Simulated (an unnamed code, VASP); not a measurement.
# Si11C205 (amorphous film on crystalline C with 5 % Si on C sites, (100)) in two plane-wave programs

One calculation is typed for both programs; each brings its own data sets. How far apart do they land? The cell is taken from a series of runs on this material, whose earlier steps may have relaxed, scaled, displaced or heated it; both programs get it as it stands.

Method: plane waves, with VASP 6.6.1 beside it; PBE, in the unnamed code.

## (1) The structure

The cell holds 216 atoms: 205 C and 11 Si. Cell: a = 10.698 Å, b = 10.698 Å, c = 22.983 Å, α = 90.0°, β = 90.0°, γ = 90.0°. It derives from C (diamond C). As first built, before any earlier steps moved the atoms or strained the cell (in the runner's words): A 3 x 3 x 3 block of diamond C (a = 3.566 A), 5 % of C replaced at random by Si with its (100) planes normal to z; the lower 33 % held fixed, the rest melted at 8000 K for 10 ps and cooled to 500 K at 100 K/ps with the Tersoff potential (Tersoff, Phys. Rev. B 39, 5566 (1989)); then all atoms free for 10 ps at 500 K, under. Minimised at fixed cell. . Vacuum lies along c.

## (2) the unnamed code: single point, PBE

The unnamed code runs on its default PAW (the set named soft_2) files.

A single point takes one fixed geometry, so differences don't come from the geometry; what else differs is listed under the comparison.

Input file input.yaml:

```yaml
crystal:
  lattice:
    - [10.698, 0.0, 0.0]
    - [0.0, 10.698, 0.0]
    - [0.0, 0.0, 22.98329]
  atoms:
    - { symbol: C, position: [0.01475, 0.14431, 0.94453] }
    - { symbol: C, position: [0.07767, 0.26895, 0.96724] }
    - { symbol: C, position: [0.99068, 0.36143, 0.00221] }
    - { symbol: C, position: [0.07367, 0.44004, 0.04466] }
    - { symbol: C, position: [0.17348, 0.19142, 0.00652] }
    - { symbol: C, position: [0.24588, 0.27144, 0.04699] }
    - { symbol: C, position: [0.16865, 0.33338, 0.93158] }
    - { symbol: C, position: [0.23691, 0.43724, 0.96285] }
    - { symbol: C, position: [0.95766, 0.56333, 0.9355] }
    - { symbol: C, position: [0.07158, 0.61105, 0.96681] }
    - { symbol: C, position: [0.99705, 0.69095, 0.01118] }
    - { symbol: C, position: [0.081, 0.77739, 0.04408] }
    - { symbol: C, position: [0.15439, 0.52277, 0.00401] }
    - { symbol: C, position: [0.23835, 0.60291, 0.04409] }
    - { symbol: C, position: [0.13035, 0.71986, 0.9351] }
    - { symbol: C, position: [0.24525, 0.76997, 0.9654] }
    - { symbol: C, position: [0.04, 0.81484, 0.93596] }
    - { symbol: C, position: [0.09352, 0.92824, 0.96122] }
    - { symbol: C, position: [0.02108, 0.02646, 0.9942] }
    - { symbol: C, position: [0.0871, 0.10669, 0.04014] }
    - { symbol: C, position: [0.17338, 0.85869, 0.00502] }
    - { symbol: C, position: [0.2501, 0.93853, 0.04438] }
    - { symbol: Si, position: [0.14682, 0.05365, 0.90182] }
    - { symbol: C, position: [0.25291, 0.10802, 0.96741] }
    - { symbol: C, position: [0.36218, 0.15647, 0.93736] }
    - { symbol: C, position: [0.41049, 0.27211, 0.96601] }
    - { symbol: C, position: [0.32751, 0.3548, 0.00523] }
    - { symbol: C, position: [0.41077, 0.44218, 0.04336] }
    - { symbol: C, position: [0.49038, 0.19544, 0.00883] }
    - { symbol: C, position: [0.57307, 0.27965, 0.04319] }
[... 180 atom lines left out ...]
    - { symbol: C, position: [0.43881, 0.92765, 0.12892] }
    - { symbol: C, position: [0.74486, 0.28825, 0.19058] }
    - { symbol: C, position: [0.22024, 0.37236, 0.4192] }
    - { symbol: C, position: [0.3065, 0.89635, 0.20916] }
    - { symbol: C, position: [0.20383, 0.47007, 0.31376] }
    - { symbol: C, position: [0.99606, 0.92043, 0.44302] }
kpoints:
  mp_grid: { grid: [1, 1, 1] }
hamiltonian:
  xc: pbe
scf:
  occupations: { method: fermi_dirac, width: 0.05 }
output:
  forces: true
  eigenvalues: true
```

Command:

```console
$ dft run input.yaml --threads 4 --pin off --max-ram 8192MiB --backend cpu --events-out ev --progress --plain --runs-dir out
```

Numbers of over 12 decimals in the logs are rounded to 6 here.

Output:

```text
Engine: dft, x86_64-unknown-linux-gnu
Pseudopotentials: kind: paw
Pseudopotential: C, paw, valence charge 4, recommended cutoff 420 eV (normal), C.paw
Pseudopotential: Si, paw, valence charge 4, recommended cutoff 420 eV (normal), Si.paw
Functional definition: PBE
  parameter kappa = 0.804
  parameter beta = 0.066725
  exchange = pbe_x(kappa = kappa, mu = beta*pi^2/3)
  correlation = pbe_c(beta = beta)
Crystal: 216 atoms, lattice volume = 2630.373 Å³
Basis set: ecut = 420 eV, 51353 PW (Γ), exchange–correlation on 144×144×320 points (8 copies of the dense FFT grid, shifted against one another)
Bands: 648, of which v1, the nominal top of the filled ones, is band 432 counted from 1 (431 counted from 0)
Symmetry: 1 space group operations
Space group: P1 (ITA 1), of the structure as read, at distance tolerance 1.4e-4 Å
k-points: 1
Non-local potential: C, projectors of the file, l = 0: 2, l = 1: 2, l = 2: 1
Non-local potential: Si, projectors of the file, l = 0: 2, l = 1: 2, l = 2: 2
PAW form: soft (Blöchl's): semilocal exchange-correlation on the pseudo side does not see the compensation charge
PAW one-centre angular grid: C, 110 points (default); XC on 64 Gauss nodes
PAW one-centre angular grid: Si, 110 points (default); XC on 64 Gauss nodes
Initial density: superposition of atomic densities (neutral atoms: chi_scale 0, normalization atom), corrected by the library's trained network
Initial wavefunctions: pseudopotential atomic-orbital guess
Functional: x = pbe(κ = 0.804, μ = 0.219515), c = pbe(β = 0.066725)
SCF iter   1: F=—  HF=-58269.029794 eV  |F-HF|=—  |Δ(HF+E_count)|=         —  Δρ=1.47e-2  dr2=2.26e1  ethr=1.77e-3  ⟨swp⟩=7.0  Hψ=3396  notcnv=0  defer=167
preconditioner: auto → LDOS  [metal: Δε(μ)=0.062 eV  Ē_g=14.012 eV  σ=0.050 eV  W_gap=0.30  n_scr=508 (ndim 8)  ℏωp=21.3 eV  f_vac=0.353  D(μ)=22.13/eV (n_scr^D=76)  β→1.0]
SCF iter   2: F=—  HF=-58267.854284 eV  |F-HF|=—  |Δ(HF+E_count)|=    1.18e0  Δρ=1.20e-2  dr2=1.12e1  ethr=1.77e-3  ⟨swp⟩=2.0  Hψ=949  notcnv=0  defer=190
SCF iter   3: F=—  HF=-58266.828245 eV  |F-HF|=—  |Δ(HF+E_count)|=    1.03e0  Δρ=3.93e-3  dr2=9.28e-1  ethr=1.30e-3  ⟨swp⟩=3.0  Hψ=674  notcnv=0  defer=190
SCF iter   4: F=—  HF=-58266.746237 eV  |F-HF|=—  |Δ(HF+E_count)|=   8.20e-2  Δρ=1.58e-3  dr2=2.00e-1  ethr=1.07e-4  ⟨swp⟩=3.0  Hψ=962  notcnv=0  defer=188
SCF iter   5: F=—  HF=-58266.730761 eV  |F-HF|=—  |Δ(HF+E_count)|=   1.55e-2  Δρ=6.80e-4  dr2=1.96e-2  ethr=2.32e-5  ⟨swp⟩=2.0  Hψ=747  notcnv=0  defer=40
automatic band count: iteration 5 solves 500 bands in place of 648: the levels show a gap, and the empty bands left out lie too high to hold charge; the band table lists the bands solved (type scf.n_extra_bands for more)
SCF iter   6: F=—  HF=-58266.729863 eV  |F-HF|=—  |Δ(HF+E_count)|=   8.98e-4  Δρ=4.18e-4  dr2=9.02e-3  ethr=2.27e-6  ⟨swp⟩=2.0  Hψ=879  notcnv=0  defer=40
SCF iter   7: F=—  HF=-58266.729287 eV  |F-HF|=—  |Δ(HF+E_count)|=   5.76e-4  Δρ=2.12e-4  dr2=2.13e-3  ethr=1.04e-6  ⟨swp⟩=3.0  Hψ=836  notcnv=0  defer=40
SCF iter   8: F=—  HF=-58266.729220 eV  |F-HF|=—  |Δ(HF+E_count)|=   6.67e-5  Δρ=1.03e-4  dr2=4.36e-4  ethr=2.47e-7  ⟨swp⟩=2.0  Hψ=611  notcnv=0  defer=40
SCF iter   9: F=—  HF=-58266.729263 eV  |F-HF|=—  |Δ(HF+E_count)|=   4.26e-5  Δρ=4.82e-5  dr2=8.29e-5  ethr=5.05e-8  ⟨swp⟩=2.0  Hψ=810  notcnv=0  defer=40
SCF iter  10: F=—  HF=-58266.731194 eV  |F-HF|=—  |Δ(HF+E_count)|=   1.93e-3  Δρ=2.17e-5  dr2=1.95e-5  ethr=9.59e-9  ⟨swp⟩=2.0  Hψ=913  notcnv=0  defer=40
SCF iter  11: F=—  HF=-58266.731199 eV  |F-HF|=—  |Δ(HF+E_count)|=   4.42e-6  Δρ=8.67e-6  dr2=3.07e-6  ethr=2.25e-9  ⟨swp⟩=3.0  Hψ=894  notcnv=0  defer=40
SCF iter  12: F=—  HF=-58266.731200 eV  |F-HF|=—  |Δ(HF+E_count)|=   1.22e-6  Δρ=4.00e-6  dr2=5.35e-7  ethr=3.56e-10  ⟨swp⟩=2.0  Hψ=820  notcnv=0  defer=40
SCF iter  13: F=-58266.731200 eV  HF=-58266.731200 eV  |F-HF|=6.78e-9  |Δ(HF+E_count)|=   3.34e-7  Δρ=1.58e-6  dr2=8.88e-8  ethr=1.16e-11  ⟨swp⟩=20.0  Hψ=2855  notcnv=0
SCF 1 converged in 13 iterations: F = -58266.731200 eV  dr2 = 8.88e-8
  greatest PAW one-centre occupation: 0.695 electrons in one spin orbital (limit 2), on the C atom at site 6 (counted from 0), in its partial waves of l = 0
SCF converged after 13 iterations
Free energy (F): -58266.731200 eV
Harris-Foulkes:  -58266.731200 eV  (|F-HF|=6.78e-9)
Internal energy: -58266.539295 eV  (E = F + TS)
E sigma→0 (E₀):  -58266.635247 eV
Entropy (-TS):   -0.191905 eV (-0.888 meV/atom)
Fermi energy:    4.220610 eV
--- Per-component energies (eV) ---
  E_band       = -3866.112459
  E_kinetic    = 18798.616946
  E_local      = -404900.902253  (includes V_loc(G=0)·N_el)
  E_nonlocal   = 5766.043732
  E_hartree    = 195231.785780
  E_xc         = -10403.331206
  E_vxc        = -12652.721686  (∫ρ·V_xc dr)
  E_paw        = -25940.185759  (= ΣΔE_a)
  E_vpaw       = -1340.737703  (= ΣTr[D̂ρ^β])
[...]
atom 143  C     -0.03122893    -0.06110692    -2.67411715
  atom 144  C     -0.01514733    -0.00820024    -0.02888013
  atom 145  C     -0.01142668     0.00445696    -0.01731615
  atom 146  C     -0.15211127     0.01621959     0.37614378
  atom 147  C     -0.00128191    -0.00679747    -0.00702800
  atom 148  C      0.00399698     0.00345237     0.01496519
  atom 149  C     -0.26625467     0.09110681    -1.78909368
  atom 150  C      0.00681761     0.01350054     0.00410447
  atom 151  C      0.02173853     0.00855001    -0.00009959
  atom 152  C     -0.09394388    -0.01724631    -4.07361393
  atom 153  C      0.00998702    -0.04904504     0.00851499
  atom 154  C     -0.01876526     0.03571754     0.22620885
  atom 155  C     -0.11354342    -0.19210744    -4.40616290
  atom 156  C      0.00906088     0.01227676     0.00635784
  atom 157  C     -0.03655559     0.04947674    -0.04648291
  atom 158  Si    -0.07619203    -0.07237639    -1.16172237
  atom 159  C     -0.38093843     0.30730939    -4.47275159
  atom 160  Si     0.02687593     0.12356580    -0.02275293
  atom 161  C     -0.09320297    -0.03858914    -0.06139323
  atom 162  C      0.00391098     0.00841513     0.01208527
  atom 163  C      0.01358926     0.00608739     0.02038291
  atom 164  C      0.00275704     0.02977165    -0.01433021
  atom 165  C     -0.01389655    -0.00572036    -0.01805601
  atom 166  C      0.01020875    -0.01081224     0.02194582
[...]
atom 209  C      0.01402402     0.01151206    -0.00292244
  atom 210  C     -0.16102721     0.18459945     0.25791534
  atom 211  C     -0.33591895     0.32663155    -1.85146343
  atom 212  C      0.05714403     0.06307449    -0.03589966
  atom 213  C      0.00371553     0.00581268    -0.00105986
  atom 214  C     -0.03732192    -0.01604250    -0.00998666
  atom 215  C      0.02089222     0.02362009    -0.02060131
  atom 216  C     -0.00883020     0.00790621     0.00380620
  max |Σ_I F_I| component: 1.37e-4 eV/Å
--- Band table (eV) ---
  k-point 0: bands = [... 428 lower, 3.9870, 4.0388, 4.0732, 4.1614, 4.2929, 4.3293, 4.4068, 4.5046, ... 64 higher]
```

The job ended after 38 s (4 threads of Intel Xeon Platinum 8488C (Sapphire Rapids), shared host; peak memory 4.1 GiB).

## (3) VASP: single point, PBE

The same cell, functional, mesh and smearing now go to VASP, with its own data sets.

Lines of VASP's logs that name or quote its potential files are left out.

Input file INCAR:

```
SYSTEM = Si11C205
PREC = Accurate
ENCUT = 520
EDIFF = 1E-06
NELM = 120
ISMEAR = -1
SIGMA = 0.05
LREAL = Auto
ALGO = Normal
GGA = PE
NBANDS = 583
LORBIT = 11
LWAVE = .FALSE.
LCHARG = .FALSE.
ISIF = 2
LASPH = .TRUE.
GGA_COMPAT = .FALSE.
EFERMI = MIDGAP
```

Input file POSCAR:

```
Si11C205
1.0
   10.6980000000      0.0000000000      0.0000000000
    0.0000000000     10.6980000000      0.0000000000
    0.0000000000      0.0000000000     22.9832900000
C Si
205 11
Direct
    0.0147500000      0.1443100000      0.9445300000
    0.0776700000      0.2689500000      0.9672400000
    0.9906800000      0.3614300000      0.0022100000
    0.0736700000      0.4400400000      0.0446600000
    0.1734800000      0.1914200000      0.0065200000
    0.2458800000      0.2714400000      0.0469900000
    0.1686500000      0.3333800000      0.9315800000
    0.2369100000      0.4372400000      0.9628500000
    0.9576600000      0.5633300000      0.9355000000
    0.0715800000      0.6110500000      0.9668100000
    0.9970500000      0.6909500000      0.0111800000
    0.0810000000      0.7773900000      0.0440800000
    0.1543900000      0.5227700000      0.0040100000
    0.2383500000      0.6029100000      0.0440900000
    0.1303500000      0.7198600000      0.9351000000
    0.2452500000      0.7699700000      0.9654000000
    0.0400000000      0.8148400000      0.9359600000
    0.0935200000      0.9282400000      0.9612200000
    0.0210800000      0.0264600000      0.9942000000
    0.0871000000      0.1066900000      0.0401400000
    0.1733800000      0.8586900000      0.0050200000
    0.2501000000      0.9385300000      0.0443800000
    0.2529100000      0.1080200000      0.9674100000
    0.3621800000      0.1564700000      0.9373600000
    0.4104900000      0.2721100000      0.9660100000
    0.3275100000      0.3548000000      0.0052300000
    0.4107700000      0.4421800000      0.0433600000
    0.4903800000      0.1954400000      0.0088300000
    0.5730700000      0.2796500000      0.0431900000
    0.5179600000      0.3323200000      0.9360400000
[... 180 atom lines left out ...]
    0.1245800000      0.1377200000      0.1868600000
    0.0619200000      0.5918100000      0.3284100000
    0.8371300000      0.1083700000      0.4332200000
    0.7492800000      0.9956500000      0.1388400000
    0.1985900000      0.5393600000      0.1892800000
    0.6422000000      0.7134500000      0.1888200000
```

Input file KPOINTS:

```
Automatic mesh
0
Gamma
1 1 1
0 0 0
```

The projector-augmented-wave data sets are C and Si (PBE family, release 64).

Command:

```console
$ export OMP_NUM_THREADS=3
$ mpirun -np 1 vasp_gam
```

Output:

```text
[banner, memory and clock lines left out]
running    1 mpi-ranks, on    1 nodes
[...]
Offloading initialized ...    1 GPUs detected
[...]
LDA part: xc-table for (Slater+PW92), standard interpolation
 POSCAR, INCAR and KPOINTS ok, starting setup
[...]
entering main loop
       N       E                     dE             d eps       ncg     rms          rms(c)
DAV:   1     0.646890045083E+04    0.64689E+04   -0.47993E+05  1166   0.142E+03
DAV:   2    -0.118974447678E+04   -0.76586E+04   -0.72401E+04  1492   0.334E+02
DAV:   3    -0.184621645471E+04   -0.65647E+03   -0.64047E+03  1436   0.957E+01
DAV:   4    -0.187195768053E+04   -0.25741E+02   -0.25569E+02  1532   0.200E+01
[...]
DAV:  33    -0.178113259402E+04   -0.25616E-05   -0.17696E-07   940   0.284E-04    0.189E-04
DAV:  34    -0.178113259523E+04   -0.12170E-05   -0.11777E-07   932   0.217E-04    0.103E-04
DAV:  35    -0.178113259558E+04   -0.34570E-06   -0.65905E-08   916   0.162E-04
   1 F= -.17811326E+04 E0= -.17810367E+04  d E =-.191727E+00
```

From OUTCAR (step 3):

```text
  FREE ENERGIE OF THE ION-ELECTRON SYSTEM (eV)
  ---------------------------------------------------
  free  energy   TOTEN  =     -1781.1325955790 eV

  energy  without entropy=    -1780.9408685619  energy(sigma->0) =    -1781.03673207
```

## (4) Comparison

Known differences besides the potentials themselves: the cutoff is 420 eV in the unnamed code and 520 eV in VASP (PREC = Accurate, projectors in real space). Total energies have different zeros and are not compared.

Both answers:

| quantity | unnamed code | VASP | difference |
| --- | --- | --- | --- |
| gap on the k mesh (eV) | 0.132 | 0.132 | 0.000 |

Forces on 10 of the 216 atoms, those with the largest forces and the largest differences (eV/Å; atoms numbered as in POSCAR):

| atom | unnamed code x, y, z | VASP x, y, z |
| --- | --- | --- |
| C15 | 0.006, 0.037, -0.036 | 0.049, -0.001, -0.065 |
| C17 | 0.048, 0.018, 0.007 | 0.026, 0.062, -0.033 |
| C22 | -0.329, 0.257, 4.831 | -0.332, 0.258, 4.868 |
| C29 | 0.584, 0.152, 5.648 | 0.591, 0.168, 5.670 |
| C35 | -0.100, 0.441, 4.735 | -0.098, 0.449, 4.737 |
| C43 | 0.220, -0.321, 4.816 | 0.216, -0.328, 4.831 |
| C51 | -0.106, -0.607, 4.986 | -0.115, -0.623, 5.016 |
| C68 | 0.006, -0.158, 0.060 | -0.028, -0.204, 0.024 |
| C70 | -0.429, -0.016, -4.941 | -0.430, -0.015, -4.936 |
| C196 | 0.391, 0.797, -4.864 | 0.398, 0.798, -4.861 |

The forces differ by 17 meV/Å r.m.s., which is 1.6 % of the r.m.s. force of 1.067 eV/Å (both taken over all components). A gap on the mesh is an upper bound, since the band edges may lie between its points. Where the cell holds vacuum, a pressure given here is an average over it and none of the material.

## (5) Summary of results

```yaml
r_m_s_force_difference_single_point_pbe: 1.6 % of the r.m.s. force
```

In words: The r.m.s. force difference is 1.6 % of the r.m.s. force (single point, PBE), within the 3 % picked in this series as the mark of a large difference. How closely two codes agree says nothing of how well the functional describes the real material.

[Lines on the potential files, build, host, timing and source positions are cut from VASP's logs without a mark.]

[Logs are printed without paths, hosts, clocks, repeated set-up lines and the standing remarks that a program may print on its own settings, such as how far it seeks lower states.]

[Hosts, paths, dates, database ids (printed as entryN), source tags and the programs' standing remarks are cut or masked in the printed files.]

[VASP runs that did not converge can be left out without a line of their own.]
